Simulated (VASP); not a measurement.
# Ta2O5 (Pmm2) in VASP: single point with PBEsol

Aim: the single point of Ta2O5 with PBEsol.

Program: VASP 6.6.1. These are calculated values, not measurements. Logs are shortened: lines on timing, memory, paths and dates and some standing lists are left out, and cuts for length are marked.

### Step 1. The cell of the first run

The structure is orthorhombic, space group Pmm2 (No. 25). The conventional cell has a = 3.670 Å, b = 6.433 Å, c = 3.859 Å, α = 90.00°, β = 90.00°, γ = 90.00°. Within 2.2 Å of Ta (site symmetry mm2) lie 6 O at 1.68 to 2.18 Å. Ta (site symmetry mm2) has 6 O at 1.68 to 2.18 Å within 2.2 Å. Within 2.2 Å of O (site symmetry mm2) lie 2 Ta at 1.68 to 2.18 Å. Within 3.0 Å of O (site symmetry m) lie 3 Ta at 2.08 to 2.18 Å and 9 O at 2.31 to 2.90 Å. Within 2.2 Å of O (site symmetry mm2) lie 2 Ta at 1.68 to 2.18 Å. O (site symmetry mm2) has 2 Ta at 1.85 Å within 2.5 Å.

### Step 2. Single point, PBEsol (all Ta atoms moved -0.250 Å, as atom 1 along Cartesian [0 1 0])

Input file INCAR:

```
PREC = Accurate
ENCUT = 600
EDIFF = 1E-6
ISMEAR = 0
SIGMA = 0.03
LREAL = False
LASPH = True
NELM = 120
ALGO = Normal
ISIF = 2
LWAVE = False
LCHARG = True
GGA = PS
LELF = True
LVHAR = True
NBANDS = 35
GGA_COMPAT = False
```

Input file KPOINTS:

```
Automatic mesh
0
Gamma
  10 10 6
```

Input file POSCAR:

```
Ta2O5
1.0
    3.6699850995      0.0000000000      0.0000000000
    0.0000000000      3.8590866788      0.0000000000
    0.0000000000      0.0000000000      6.4334824007
Ta O
2 5
Direct
    0.5000000000     -0.0647821676      0.5000000000
    0.0000000000     -0.0647821676      0.0000000000
    0.5000000000      0.5000000000      0.5000000000
    0.0000000000      0.0000000000      0.6792500371
    0.0000000000      0.5000000000      0.0000000000
    0.5000000000      0.0000000000      0.0000000000
    0.0000000000      0.0000000000      0.3207499629
```

Potentials or basis: VASP PAW PBE potentials, release 64 (Ta_pv, O).

On the command line:

```
cat potpaw_PBE.64/Ta_pv/POTCAR potpaw_PBE.64/O/POTCAR > POTCAR
mpirun -np 1 vasp_std > vasp.out
```

OUTCAR:

```text
PREC = Accurate
   ENCUT = 600
   EDIFF = 1E-6
   ISMEAR = 0
   LREAL = False
   LASPH = True
   NELM = 120
   ISIF = 2
   GGA = PS

 ion  position               nearest neighbor table
   1  0.500  0.935  0.500-   3 1.68   3 2.18   4 2.18   7 2.18   4 2.18   7 2.18
   2  0.000  0.935  0.000-   5 1.68   6 1.85   6 1.85   7 2.08   4 2.08   5 2.18
   3  0.500  0.500  0.500-   1 1.68   1 2.18
   4  0.000  0.000  0.679-   2 2.08   1 2.18   1 2.18
   5  0.000  0.500  0.000-   2 1.68   2 2.18
   6  0.500  0.000  0.000-   2 1.85   2 1.85
   7  0.000  0.000  0.321-   2 2.08   1 2.18   1 2.18

  LATTYP: Found a simple orthorhombic cell.
 ALAT       =     3.6699850995
 B/A-ratio  =     1.0515265251
 C/A-ratio  =     1.7529995971

  Lattice vectors:

 A1 = (   3.6699850995,   0.0000000000,   0.0000000000)
 A2 = (   0.0000000000,   3.8590866788,   0.0000000000)
 A3 = (   0.0000000000,   0.0000000000,   6.4334824007)

Analysis of symmetry for initial positions (statically):
=====================================================================
 Subroutine PRICEL returns:
 Original cell was already a primitive cell.

 Routine SETGRP: Setting up the symmetry group for a
 simple orthorhombic supercell.

 Subroutine GETGRP returns: Found  4 space group operations
 (whereof  4 operations were pure point group operations)
 out of a pool of  8 trial point group operations.

The static configuration has the point symmetry C_2v.

Analysis of symmetry for dynamics (positions and initial velocities):
=====================================================================
 Subroutine PRICEL returns:
 Original cell was already a primitive cell.

 Routine SETGRP: Setting up the symmetry group for a
 simple orthorhombic supercell.

 Subroutine GETGRP returns: Found  4 space group operations
 (whereof  4 operations were pure point group operations)
 out of a pool of  8 trial point group operations.

The dynamic configuration has the point symmetry C_2v.

 Subroutine INISYM returns: Found  4 space group operations
 (whereof  4 operations are pure point group operations),
 and found     1 'primitive' translations

----------------------------------------------------------------------------------------

                                     Primitive cell

  volume of cell :      91.1161

  direct lattice vectors                    reciprocal lattice vectors
     3.669985099  0.000000000  0.000000000     0.272480670  0.000000000  0.000000000
     0.000000000  3.859086679  0.000000000     0.000000000  0.259128670  0.000000000
     0.000000000  0.000000000  6.433482401     0.000000000  0.000000000  0.155436813

  length of vectors
     3.669985099  3.859086679  6.433482401     0.272480670  0.259128670  0.155436813

  position of ions in fractional coordinates (direct lattice)
     0.500000000  0.935217832  0.500000000
     0.000000000  0.935217832  0.000000000
     0.500000000  0.500000000  0.500000000
     0.000000000  0.000000000  0.679250037
     0.000000000  0.500000000  0.000000000
     0.500000000  0.000000000  0.000000000
     0.000000000  0.000000000  0.320749963

  ion indices of the primitive-cell ions
   primitive index   ion index
                 1           1
                 2           2
                 3           3
                 4           4
                 5           5
                 6           6
                 7           7

----------------------------------------------------------------------------------------

 KPOINTS: Automatic mesh

Automatic generation of k-mesh.
 Grid dimensions read from file:
 generate k-points for:   10   10    6

 Generating k-lattice:

  Cartesian coordinates                     Fractional coordinates (reciprocal lattice)
     0.027248067  0.000000000  0.000000000     0.100000000  0.000000000  0.000000000
     0.000000000  0.025912867  0.000000000     0.000000000  0.100000000  0.000000000
     0.000000000  0.000000000  0.025906135     0.000000000  0.000000000  0.166666667

  Length of vectors
     0.027248067  0.025912867  0.025906135

  Shift w.r.t. Gamma in fractional coordinates (k-lattice)
     0.000000000  0.000000000  0.000000000

 Subroutine IBZKPT returns following result:
 ===========================================

 Found    144 irreducible k-points:

 Following reciprocal coordinates:
            Coordinates               Weight
  0.000000  0.000000  0.000000      1.000000
  0.100000  0.000000  0.000000      2.000000
  0.200000  0.000000  0.000000      2.000000
  0.300000  0.000000  0.000000      2.000000
  0.400000  0.000000  0.000000      2.000000
  0.500000  0.000000  0.000000      1.000000
[... 16 lines left out ...]
  0.400000  0.300000  0.000000      4.000000
  0.500000  0.300000  0.000000      2.000000
 [... further k-points ...]
   k-points           NKPTS =    144   k-points in BZ     NKDIM =    144   number of bands    NBANDS=     35
   number of dos      NEDOS =    301   number of ions     NIONS =      7
   total plane-waves  NPLWV =  51840
   dimension x,y,z NGX =    30 NGY =   32 NGZ =   54
   dimension x,y,z NGXF=    60 NGYF=   64 NGZF=  108
   ions per type =               2   5
   NGX,Y,Z   is equivalent  to a cutoff of  13.59, 13.79, 13.95 a.u.
   NGXF,Y,Z  is equivalent  to a cutoff of  27.18, 27.57, 27.91 a.u.
 SYSTEM =  unknown system
   PREC   = accura    normal or accurate (medium, high low for compatibility)
   ISTART =      0    job   : 0-new  1-cont  2-samecut
   ICHARG =      2    charge: 1-file 2-atom 10-const
   ISPIN  =      1    spin polarized calculation?
   LNONCOLLINEAR =      F non collinear calculations
   LSORBIT =      F    spin-orbit coupling
   LASPH  =      T    aspherical Exc in radial PAW
   ENCUT  =  600.0 eV  44.10 Ry    6.64 a.u.   7.33  7.71 12.85*2*pi/ulx,y,z
   NELM   =    120;   NELMIN=  2; NELMDL= -5     # of ELM steps
   EDIFF  = 0.1E-05   stopping-criterion for ELM
   LREAL  =      F    real-space projection
[... 7 lines left out ...]
   TEBEG  =    0.0;   TEEND  =   0.0 temperature during run
   PSTRESS=    0.0 pullay stress
   NELECT =      52.0000    total number of electrons
   NUPDOWN=      -1.0000    fix difference up-down
   EMIN   =  10.00;   EMAX   =-10.00  energy-range for DOS
   EFERMI =   0.00;   METHOD = LEGACY
   ISMEAR =     0;   SIGMA  =   0.03  broadening in eV -4-tet -1-fermi 0-gaus
   EFERMI_NEDOS =   21; number of points for ismear=-14 and -15
   IALGO  =     38    algorithm
   IMIX   =      4    mixing-type and parameters
     AMIX     =   0.40;   BMIX     =  1.00
     AMIX_MAG =   1.60;   BMIX_MAG =  1.00
  volume/ion in A,a.u.               =      13.02        87.84
  Fermi-wavevector in a.u.,A,eV,Ry     =   1.357931  2.566117 25.088816  1.843976
  Thomas-Fermi vector in A             =   2.484807
   LORBIT       =      0    0 simple, 1 ext, 2 COOP (PROOUT), +10 PAW based schemes
   GGA     = PS    functional components
   LHFCALC =     F    Hartree Fock is set to
   AEXX    =    0.0000 exact exchange contribution
   IVDW    =     0    specifies the selected vdW correction
   LEPSILON=     F    determine dielectric tensor
   LRPA    =     F    only Hartree local field effects (RPA)
 non-spin polarized calculation
 Gauss-broadening in eV      SIGMA  =   0.03
  energy-cutoff  :      600.00
  volume of cell :       91.12
 maximum number of plane-waves:      3068
 NGX is ok and might be reduce to    30
   NGX = 15   NGY = 15   NGZ = 25

 number of electron      51.9999984 magnetization

 Free energy of the ion-electron system (eV)
  ---------------------------------------------------
  ext. energy  EPLUGINS =         0.00000000
  ---------------------------------------------------
  free energy    TOTEN  =       -68.10699402 eV

  energy without entropy =      -68.10699402  energy(sigma->0) =      -68.10699402

 E-fermi :   2.2154     XC(G=0): -10.6291

 val. band max:        1.9537410459   @ k =   0.5000   0.5000   0.0000
 cond. band min:       2.9612335768   @ k =   0.5000   0.0000   0.0000
 fundamental gap:      1.0074925309
 Fermi energy:         2.2154298294

 k-point     1 :       0.0000    0.0000    0.0000
  band No.  band energies     occupation
      1     -34.1772      2.00000
      2     -33.9570      2.00000
      3     -33.5609      2.00000
      4     -31.8988      2.00000
      5     -31.7350      2.00000
      6     -31.6066      2.00000
[... 27 lines left out ...]
     34       8.5940      0.00000
     35       8.8067      0.00000

 k-point     2 :       0.1000    0.0000    0.0000
  band No.  band energies     occupation
      1     -34.1767      2.00000
      2     -33.9552      2.00000
      3     -33.5717      2.00000
      4     -31.8979      2.00000
      5     -31.7600      2.00000
      6     -31.6057      2.00000
[... 27 lines left out ...]
     34       8.3279      0.00000
     35       8.7903      0.00000

 k-point     3 :       0.2000    0.0000    0.0000
  band No.  band energies     occupation
      1     -34.1753      2.00000
      2     -33.9505      2.00000
      3     -33.5999      2.00000
      4     -31.8959      2.00000
      5     -31.8242      2.00000
      6     -31.6034      2.00000
[... 27 lines left out ...]
     34       7.8063      0.00000
     35       8.7716      0.00000
[... 723 lines left out ...]
 k-point    23 :       0.4000    0.3000    0.0000
  band No.  band energies     occupation
      1     -34.2489      2.00000
      2     -33.9366      2.00000
      3     -33.6584      2.00000
      4     -31.9747      2.00000
      5     -31.9594      2.00000
      6     -31.5942      2.00000
[... 27 lines left out ...]
     34       9.3364      0.00000
     35      10.3568      0.00000

 k-point    24 :       0.5000    0.3000    0.0000
  band No.  band energies     occupation
      1     -34.2483      2.00000
      2     -33.9348      2.00000
      3     -33.6689      2.00000
      4     -31.9847      2.00000
      5     -31.9716      2.00000
      6     -31.5933      2.00000
[... 27 lines left out ...]
     34       9.6010      0.00000
     35      10.2854      0.00000

 [... further k-points ...]

------------------------ aborting loop because EDIFF is reached ----------------------------------------

  FORCE on cell =-STRESS in cart. coord.  units (eV):
  Direction    XX          YY          ZZ          XY          YZ          ZX
  --------------------------------------------------------------------------------------
  -------------------------------------------------------------------------------------
  Total       -2.3059355     23.1221037     -0.6039869      0.0000000      0.0000000      0.0000000
  in kB      -40.5473795    406.5771569    -10.6204561      0.0000000      0.0000000      0.0000000
  external PRESSURE =     118.4697738 kB  Pullay stress =       0.0000000 kB

 VOLUME and BASIS-vectors are now :
 -----------------------------------------------------------------------------
  energy-cutoff  :      600.00
  volume of cell :       91.12
      direct lattice vectors                 reciprocal lattice vectors
     3.669985099  0.000000000  0.000000000     0.272480670  0.000000000  0.000000000
     0.000000000  3.859086679  0.000000000     0.000000000  0.259128670  0.000000000
     0.000000000  0.000000000  6.433482401     0.000000000  0.000000000  0.155436813

 POSITION                                       TOTAL-FORCE (eV/Angst)
 -----------------------------------------------------------------------------------
      1.83499      3.60909      3.21674         0.000000      6.133424      0.000000
      0.00000      3.60909      0.00000         0.000000      5.335781      0.000000
      1.83499      1.92954      3.21674         0.000000     -5.114470      0.000000
      0.00000      0.00000      4.36994        -0.000000     -0.525283      0.130253
      0.00000      1.92954      0.00000         0.000000     -6.279537      0.000000
      1.83499      0.00000      0.00000         0.000000      0.975368      0.000000
      0.00000      0.00000      2.06354         0.000000     -0.525283     -0.130253
 -----------------------------------------------------------------------------------
    total drift:                                0.000000     -0.000636     -0.000000

  FREE ENERGIE OF THE ION-ELECTRON SYSTEM (eV)
  ---------------------------------------------------
  free  energy   TOTEN  =       -68.1069940214 eV

  energy  without entropy=      -68.1069940214  energy(sigma->0) =      -68.10699402
```

It took 7.8 min on 1 thread of Intel Xeon 8259CL, shared host; peak memory 0.5 GiB.

Results:

```
Free energy            : -68.1070 eV
Pressure               : 11.8 GPa
Largest force          : 6.280 eV/Å
Band gap on the k mesh : 1.01 eV (least direct gap 1.10 eV)
```

Forces on the atoms (eV/Å):
```
Ta   0.000  6.133  0.000
Ta   0.000  5.336  0.000
O    0.000 -5.114  0.000
O    0.000 -0.525  0.130
O    0.000 -6.280  0.000
O    0.000  0.975  0.000
O    0.000 -0.525 -0.130
```

Levels at points of the mesh, in eV from the valence-band top:
```csv
k point,band 23,band 24,band 25,band 26,band 27,band 28,band 29,band 30
"(0.00, 0.00, 0.00)",-1.72,-1.66,-0.96,-0.95,1.05,2.40,2.45,2.70
"(0.50, 0.00, 0.00)",-1.86,-1.86,-1.22,-1.00,1.01,1.83,3.27,3.60
"(0.00, 0.50, 0.00)",-2.02,-0.94,-0.87,-0.68,1.21,2.77,4.73,4.89
"(0.50, 0.50, 0.00)",-1.71,-1.47,-0.98,0.00,1.10,3.99,4.40,5.15
"(0.00, 0.00, 0.50)",-1.82,-1.72,-1.60,-0.89,1.67,2.14,2.39,3.57
"(0.50, 0.00, 0.50)",-2.06,-1.80,-1.75,-0.93,1.39,1.90,3.03,3.77
"(0.00, 0.50, 0.50)",-2.07,-1.54,-1.33,-0.97,1.80,3.24,4.70,5.00
"(0.50, 0.50, 0.50)",-2.95,-1.97,-0.90,0.00,1.47,3.88,4.49,5.21
```

Caveat: the cell differs from its parent crystal (all Ta atoms moved -0.250 Å, as atom 1 along Cartesian [0 1 0]); the stress differs along the axes, from -4 to 41 GPa; the PAW data sets were made with another functional, which shifts forces and pressure a little; spin-orbit coupling is left out, which moves the levels of the heavy elements.
